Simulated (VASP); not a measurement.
# Settings for SiC: excitons by G0W0 and the Bethe-Salpeter equation

SiC, F-43m (no. 216), 2 atoms in the cell. PBE, G0W0 and BSE; PAW potentials Si_GW, C_GW (PBE set). VASP 6.6.1.

Wanted: first bright excitation within 0.05 eV; spectrum broadened by 0.3 eV (imaginary part of ε) within 12 %.

GW step before the BSE: G0W0.

POSCAR:
```
SiC
1.0
    0.0000000000      2.1790000000      2.1790000000
    2.1790000000      0.0000000000      2.1790000000
    2.1790000000      2.1790000000      0.0000000000
Si C
1 1
Direct
    0.0000000000      0.0000000000      0.0000000000
    0.7500000000      0.7500000000      0.7500000000
```

The series start from Conduction bands in the pairs: 4; Valence bands in the pairs: 3; Largest pair energy, which also ends the spectrum (eV): 25; Grid for exchange-like terms: Normal; Cutoff of the response function (eV): 120; Bands in all (NBANDS): 64; Frequency points: 96; k mesh: 6 × 6 × 6. Each series keeps the choices made before it, and each single choice may use up half of a tolerance. Times cover all steps of a run.

## Conduction bands in the pairs

| Conduction bands in the pairs | First bright excitation (eV) | Spectrum broadened by 0.3 eV (imaginary part of ε), largest deviation against the largest value | Time (s) |
|---|---|---|---|
| 1 | 5.170 | 26 % | 29 |
| 2 | 5.169 | 10 % | 31 |
| 4 | 5.169 | 2.1 % | 40 |
| 8 (reference) | 5.169 | 0 % | 63 |

Chosen: 4, the loosest value from which every tighter one stays within half of the tolerance.

## Valence bands in the pairs

| Valence bands in the pairs | First bright excitation (eV) | Spectrum broadened by 0.3 eV (imaginary part of ε), largest deviation against the largest value | Time (s) |
|---|---|---|---|
| 1 | 5.168 | 32 % | 31 |
| 2 | 5.169 | 3.2 % | 34 |
| 3 | 5.169 | 0.26 % | 40 |
| 4 (reference) | 5.169 | 0 % | 45 |

Chosen: 2.

## Largest pair energy, which also ends the spectrum (eV)

| Largest pair energy, which also ends the spectrum (eV) | First bright excitation (eV) | Spectrum broadened by 0.3 eV (imaginary part of ε), largest deviation against the largest value | Time (s) |
|---|---|---|---|
| 9 | 5.171 | 27 % | 30 |
| 13 | 5.169 | 3.1 % | 33 |
| 18 | 5.169 | 0.43 % | 34 |
| 25 (reference) | 5.169 | 0 % | 34 |

Chosen: 13.

## Grid for exchange-like terms

| Grid for exchange-like terms | First bright excitation (eV) | Spectrum broadened by 0.3 eV (imaginary part of ε), largest deviation against the largest value | Time (s) |
|---|---|---|---|
| Normal | 5.169 | 0 % | 33 |
| Fast | 5.169 | 0.0043 % | 28 |

Chosen: Normal; no other choice that stays within half of the tolerance saves 30 % of the time.

## Cutoff of the response function (eV)

| Cutoff of the response function (eV) | First bright excitation (eV) | Spectrum broadened by 0.3 eV (imaginary part of ε), largest deviation against the largest value | Time (s) |
|---|---|---|---|
| 50 | 4.911 | 43 % | 30 |
| 80 | 5.067 | 21 % | 31 |
| 120 | 5.169 | 4.9 % | 33 |
| 160 (reference) | 5.207 | 0 % | 35 |

Chosen: 160; the next looser run is off by more than half of the tolerance, so convergence isn't shown beyond this value.

## Bands in all (NBANDS)

| Bands in all (NBANDS) | First bright excitation (eV) | Spectrum broadened by 0.3 eV (imaginary part of ε), largest deviation against the largest value | Time (s) |
|---|---|---|---|
| 28 | 5.150 | 7.6 % | 25 |
| 44 | 5.182 | 4.8 % | 29 |
| 64 | 5.207 | 2.2 % | 35 |
| 104 (reference) | 5.226 | 0 % | 45 |

Chosen: 64.

## Frequency points

| Frequency points | First bright excitation (eV) | Spectrum broadened by 0.3 eV (imaginary part of ε), largest deviation against the largest value | Time (s) |
|---|---|---|---|
| 32 | 5.240 | 4.5 % | 33 |
| 64 | 5.214 | 0.99 % | 34 |
| 96 | 5.207 | 0.18 % | 35 |
| 128 (reference) | 5.205 | 0 % | 35 |

Chosen: 64.

## k mesh

| k mesh | First bright excitation (eV) | Spectrum broadened by 0.3 eV (imaginary part of ε), largest deviation against the largest value | Time (s) |
|---|---|---|---|
| 4 × 4 × 4 | 5.101 | 137 % | 8.5 |
| 6 × 6 × 6 | 5.214 | 27 % | 34 |
| 8 × 8 × 8 (reference) | 5.290 | 0 % | 168 |

Chosen: 8 × 8 × 8; the next looser run is off by more than half of the tolerance, so convergence isn't shown beyond this value.

## All choices together

| Input | First bright excitation (eV) | Spectrum broadened by 0.3 eV (imaginary part of ε), largest deviation against the largest value | Time (s) |
|---|---|---|---|
| coarsest mesh, default bands (naive) | 5.057 | 146 % | 9.4 |
| chosen settings | 5.290 | 7.4 % | 168 |
| reference settings throughout | 5.298 | 0 % | 661 |

The chosen settings stay within the tolerance of the reference run, but the reference itself isn't shown to be converged in: Cutoff of the response function (eV), k mesh.

## The input

INCAR.step1:
```
EDIFF = 1E-8
ENCUT = 420
ISMEAR = 0
KPAR = 4
LASPH = True
LCHARG = False
LWAVE = True
PREC = Accurate
SIGMA = 0.02
```

INCAR.step2:
```
ALGO = Exact
EDIFF = 1E-7
ENCUT = 420
ISMEAR = 0
ISTART = 1
KPAR = 4
LASPH = True
LCHARG = False
LOPTICS = True
LWAVE = True
NBANDS = 64
NEDOS = 2000
NELM = 1
PREC = Accurate
SIGMA = 0.02
```

INCAR.step3:
```
ALGO = EVGW0
ENCUT = 420
ENCUTGW = 160
ISMEAR = 0
ISTART = 1
KPAR = 4
LASPH = True
LCHARG = False
LWAVE = True
NBANDS = 64
NBANDSGW = 20
NELMGW = 1
NOMEGA = 64
OMEGAMAX = 20
PREC = Accurate
PRECFOCK = Fast
SIGMA = 0.02
```

INCAR.step4:
```
ALGO = BSE
ANTIRES = 0
CSHIFT = 0.15
ENCUT = 420
ENCUTGW = 160
IBSE = 2
ISMEAR = 0
ISTART = 1
KPAR = 4
LASPH = True
LCHARG = False
LWAVE = False
NBANDS = 64
NBANDSO = 2
NBANDSV = 4
NBSEEIG = 4
NOMEGA = 1000
OMEGAMAX = 13
PREC = Accurate
PRECFOCK = Normal
SIGMA = 0.02
```

KPOINTS:
```
Automatic mesh
0
Gamma
  8 8 8
  0 0 0
```

Commands (each step's output is kept before the next begins):
```
cat potpaw_PBE.64/Si_GW/POTCAR potpaw_PBE.64/C_GW/POTCAR > POTCAR
cp INCAR.step1 INCAR
mpirun -np 4 vasp_std > vasp.out
cp INCAR.step2 INCAR
mpirun -np 4 vasp_std > vasp.out
cp INCAR.step3 INCAR
mpirun -np 4 vasp_std > vasp.out
cp INCAR.step4 INCAR
mpirun -np 4 vasp_std > vasp.out
```

Limits: The 8×8×8 mesh is coarse for a spectrum: peaks stand apart that a denser mesh merges; bands, mesh and cutoff of the G0W0 step are small, so absolute energies aren't converged; the pairs hold 2 valence and 4 conduction bands, and what lies beyond is missing from ε.

The chosen input took VASP 6.6.1 168 s on 4 cores (Intel Xeon 6975P-C (Granite Rapids)), a shared host.

## An input that fails: no orbital derivatives

VASP's message: WAVEDER is missing or contains insufficient number of bands for this calculation, which will result in incorrect transitions and dielectric function. You should redo the groundstate calculation with LOPTICS = .TRUE. If you wish to proceed anyway, you can set IDIOT = ….

Changes against the starting input:
```
(step 2)
- LOPTICS = True
```
